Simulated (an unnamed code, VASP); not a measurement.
# TaC: VASP beside the unnamed code, part 2 of 2

Aim: how closely do two programs agree when they are given the same cell, functional and k mesh? The cell is taken from a series of runs on this material, whose earlier steps may have relaxed, scaled, displaced or heated it; both programs get it as it stands.

VASP 6.6.1 and the unnamed code.

So far: Starting point; VASP: zone-centre phonons, LDA.

## Step 3: unnamed code: zone-centre phonons, LDA

Level of this step: the unnamed code beside VASP: Kohn-Sham DFT, plane waves, LDA (unnamed code).

The unnamed code runs on its PAW soft_1 files.

The same cell, functional (in two slightly different forms), mesh and smearing now go to the unnamed code, which takes its cutoff from its data sets.

File input.yaml:

```yaml
crystal:
  lattice:
    - [0.0305718833, 2.2204501858, 2.2034108841]
    - [2.2204501858, 0.0305718833, 2.2034108841]
    - [2.2510220691, 2.2510220691, 0.0]
  atoms:
    - { symbol: C, position: [0.5, 0.5, 0.5] }
    - { symbol: Ta, position: [0.0, 0.0, 0.0] }
kpoints:
  mp_grid: { grid: [16, 16, 16] }
hamiltonian:
  xc: lda
  pseudopotentials: { kind: paw, paw: { folder: soft_1 }, xc_functional: pbe }
scf:
  occupations: { method: methfessel_paxton, width: 0.2 }
output:
  eigenvalues: true
phonons:
  method: dfpt
```

Run with:

```
dft run input.yaml --threads 4 --pin off --max-ram 10240MiB --backend cpu --events-out ev --progress --plain --runs-dir out
```

Numbers of over 12 decimals in the logs are rounded to 6 here.

The program printed:

```text
zone centre: on kpoints.mp_grid the ground state, and the responses unless they are solved on pairs of k-points, stand on 1098 of the mesh's 4096 k-points, reduced under 4 symmetry operations, with k and −k counted as one. Each operation leaves every solved displacement unchanged or reverses it
Engine: dft, aarch64-unknown-linux-gnu
Pseudopotentials: kind: paw
Pseudopotential: C, paw, valence charge 4, recommended cutoff 420 eV (normal), soft_1/C.paw
Pseudopotential: Ta, paw, valence charge 13, recommended cutoff 420 eV (normal), soft_1/Ta.paw
Functional definition: SPW92
  exchange = slater_x
  correlation = pw_c
Crystal: 2 atoms, lattice volume = 21.723 Å³
Basis set: ecut = 420 eV, 419 PW (Γ), exchange–correlation on 48×48×48 points (8 copies of the dense FFT grid, shifted against one another)
Bands: 13, of which v1, the nominal top of the filled ones, is band 9 counted from 1 (8 counted from 0)
Symmetry: 8 space group operations
k-points: 1098 of 4096 (irreducible under 4 space group operations)
Non-local potential: C, projectors of the file, l = 0: 2, l = 1: 2, l = 2: 1
Non-local potential: Ta, projectors of the file, l = 0: 3, l = 1: 2, l = 2: 2, l = 3: 1
PAW form: soft (Blöchl's): semilocal exchange-correlation on the pseudo side does not see the compensation charge
PAW frozen core: C, regenerated for the run's functional, and the local potential with it (the file was generated under x = pbe(κ = 0.804, μ = 0.219515), c = pbe(β = 0.066725))
PAW frozen core: Ta, regenerated for the run's functional, and the local potential with it (the file was generated under x = pbe(κ = 0.804, μ = 0.219515), c = pbe(β = 0.066725))
PAW one-centre angular grid: C, 110 points (default); XC on 64 Gauss nodes
PAW one-centre angular grid: Ta, 590 points (default); XC on 64 Gauss nodes
Initial density: superposition of atomic densities (chi_scale 0.1, normalization cell, long waves kept (reshape's long-wave potential 0.00 eV rms))
Initial wavefunctions: pseudopotential atomic-orbital guess
Functional: x = slater, c = lda
SCF iter   1: F=—  HF=-9928.621916 eV  |F-HF|=—  |Δ(HF+E_count)|=         —  Δρ=1.08e-1  dr2=3.51e0  ethr=3.10e-3  ⟨swp⟩=5.0  Hψ=154923  notcnv=0  defer=2
automatic band count: the SCF goes on with 17 bands, as 13 were too few: they end inside the smearing window of the response
preconditioner: auto → none  [metal: Δε(μ)=0.004 eV  Ē_g=15.369 eV  σ=0.200 eV  W_gap=0.02  n_scr=8 (ndim 8)  ℏωp=23.9 eV  f_vac=0.000  D(μ)=0.63/eV (n_scr^D=0)  sad-step TF]
SCF iter   2: F=—  HF=-9928.228610 eV  |F-HF|=—  |Δ(HF+E_count)|=   3.93e-1  S|Δr|=    0.00e0  Δρ=7.99e-2  dr2=1.95e0  ethr=3.10e-3  ⟨swp⟩=1.7  Hψ=28585  notcnv=0  defer=840
SCF iter   3: F=—  HF=-9927.743551 eV  |F-HF|=—  |Δ(HF+E_count)|=   4.85e-1  S|Δr|=    0.00e0  Δρ=1.80e-2  dr2=9.49e-2  ethr=3.10e-3  ⟨swp⟩=2.1  Hψ=26022  notcnv=0  defer=840
SCF iter   4: F=—  HF=-9927.719007 eV  |F-HF|=—  |Δ(HF+E_count)|=   2.45e-2  S|Δr|=    0.00e0  Δρ=8.56e-4  dr2=8.13e-5  ethr=5.58e-4  ⟨swp⟩=1.1  Hψ=27014  notcnv=0  defer=2832
SCF iter   5: F=—  HF=-9927.719060 eV  |F-HF|=—  |Δ(HF+E_count)|=   5.30e-5  S|Δr|=    0.00e0  Δρ=1.04e-4  dr2=9.46e-7  ethr=4.78e-7  ⟨swp⟩=2.1  Hψ=21158  notcnv=0  defer=2853
SCF iter   6: F=—  HF=-9927.719060 eV  |F-HF|=—  |Δ(HF+E_count)|=   2.32e-7  S|Δr|=    0.00e0  Δρ=1.50e-5  dr2=3.42e-8  ethr=5.56e-9  ⟨swp⟩=2.2  Hψ=22683  notcnv=0  defer=2977
SCF iter   7: F=—  HF=-9927.719060 eV  |F-HF|=—  |Δ(HF+E_count)|=   4.74e-9  S|Δr|=    0.00e0  Δρ=2.51e-6  dr2=8.78e-10  ethr=2.01e-10  ⟨swp⟩=2.1  Hψ=21691  notcnv=0  defer=2977
SCF iter   8: F=-9927.719060 eV  HF=-9927.719060 eV  |F-HF|=1.82e-12  |Δ(HF+E_count)|=  6.37e-11  S|Δr|=    0.00e0  Δρ=2.88e-7  dr2=6.86e-12  ethr=1.00e-12  ⟨swp⟩=9.7  Hψ=98795  notcnv=0
SCF 1 converged in 8 iterations: F = -9927.719060 eV  dr2 = 6.86e-12
  greatest PAW one-centre occupation: 0.999 electrons in one spin orbital (limit 2), on the Ta atom at site 1 (counted from 0), in its partial waves of l = 0
DFPT response loops at Γ: preconditioner auto → Kerker (q_TF=auto, 2.619 Å⁻¹) (partly filled bands, converged f_vac=0.000); β = 1.00, the filter's whole step (`scf.mixing.beta` (0.50) is not read by the response loops under this deck's `scf.mixing.preconditioner`; to damp them name `kerker` or `kerker_dos`, under which they read `scf.mixing.beta`, and type it under 1.00, their step now; both keys bind the ground state too); Broyden in place of MSR1
SCF converged after 8 iterations
Stability not checked: this state was not tested for a lower state beside it, because cold or Methfessel-Paxton smearing, or corrected tetrahedra, fill the levels in a way that the test cannot read (fill_not_monotonic; see scf.lower_state_search)
Free energy (F): -9927.719060 eV
Harris-Foulkes:  -9927.719060 eV  (|F-HF|=1.82e-12)
Internal energy: -9927.721456 eV  (E = F + TS)
E sigma→0 (E₀):  -9927.719659 eV
Entropy (-TS):   0.002396 eV (1.198 meV/atom)
Fermi energy:    19.904380 eV
--- Per-component energies (eV) ---
  E_band       = -64.826079
  E_kinetic    = 481.888413
  E_local      = -541.738550  (includes V_loc(G=0)·N_el)
  E_nonlocal   = 18.711012
  E_hartree    = 193.250155
  E_xc         = -366.946357
  E_vxc        = -294.070355  (∫ρ·V_xc dr)
  E_paw        = -8150.238590  (= ΣΔE_a)
  E_vpaw       = -116.117049  (= ΣTr[D̂ρ^β])
  E_aug_tail   = 0.000123  (compensation charges beyond the density's cutoff)
  E_ewald      = -1562.969492
  E_core_change = 0.321830  (= ΣΔE_core)
  E_smearing   = 0.002396  (= −TS)
  E_closure    = 0.000000  (closes the sum)
  Σ components = -9927.719060   (vs F -9927.719060, Δ=0.00e0)
--- Band table (eV; the first three rows and the last of 1098) ---
  k-point 0: bands = [... 5 lower, 18.3080, 18.5825, 18.7254, 19.3470, 19.4898, 19.5578, 20.5508, 20.6523, ... 4 higher]
  k-point 1: bands = [... 5 lower, 17.8128, 18.2397, 18.4420, 19.0963, 19.1989, 19.7647, 21.4133, 21.4752, ... 4 higher]
  k-point 2: bands = [... 5 lower, 16.8165, 17.3951, 17.5597, 19.2176, 19.3893, 20.2233, 22.7545, 22.8284, ... 4 higher]
  k-point 1097: bands = [... 5 lower, 15.2726, 15.4692, 18.0277, 18.3443, 22.6142, 24.0991, 24.1120, 27.0309, ... 4 higher]
--- Phonons (Γ-DFPT): 4 representative perturbations + reference, on 1098 of 4096 k-points (Σ response iterations 12) ---
  k mesh reduced under 4 symmetry operations, with k and −k counted as one. Each operation leaves every solved displacement unchanged or reverses it
  ASR residual: 7.876e-5 → 0.000e0 eV/Å²; symmetrization residual: 6.961e-7 eV/Å²
  ASR residual per site (eV/Å²): 3.59e-5 7.88e-5
  Γ frequencies (cm⁻¹): 0.00 0.00 0.00 546.97 556.01 582.02
  non-analytic LO–TO correction: not included (Born effective charges unavailable; polar crystals: no LO–TO splitting at Γ)
```

It took 35 s on 4 threads of Arm Neoverse V1, shared host; peak memory 1.2 GiB.

## Step 4: Comparison

Known differences besides the potentials themselves: the two LDA forms differ slightly; the data sets hold 17 valence electrons in the unnamed code (on its PAW soft_1 files) and 15 in VASP; the cutoff is 420 eV in the unnamed code and 600 eV in VASP; VASP's log shows a relativistic correction to its local exchange, the unnamed code's none. Total energies have different zeros and are not compared.

Compared:

| quantity | unnamed code | VASP | difference |
| --- | --- | --- | --- |
| optical mode 1 (cm⁻¹) | 547.0 | 549.1 | -0.39 % |
| optical mode 2 (cm⁻¹) | 556.0 | 558.1 | -0.37 % |
| optical mode 3 (cm⁻¹) | 582.0 | 584.1 | -0.36 % |

Modes are paired by rising frequency, not by their patterns, so a pair may set unlike modes beside each other; they are those without the splitting of longitudinal modes.

## Step 5: Summary of results

```yaml
r_m_s_difference_of_the_optical_zone_centre_modes_each_program_s_sorted_by_frequency_zone_centre_phonons_lda: 2.1 cm⁻¹
```

What this shows: The r.m.s. difference of the optical zone-centre modes, each program's sorted by frequency is 2.1 cm⁻¹ (zone-centre phonons, LDA). The data sets hold unlike numbers of valence electrons (17 in the unnamed code and 15 in VASP), so part of the differences may come from the potentials. How closely two codes agree says nothing of how well the functional describes the real material.

[Lines on the potential files, build, host, timing and source positions are cut from VASP's logs without a mark.]

[Logs are printed without paths, hosts, clocks, repeated set-up lines and the standing remarks that a program may print on its own settings, such as how far it seeks lower states.]

[Hosts, paths, dates, database ids (printed as entryN), source tags and the programs' standing remarks are cut or masked in the printed files.]

[VASP runs that did not converge can be left out without a line of their own.]
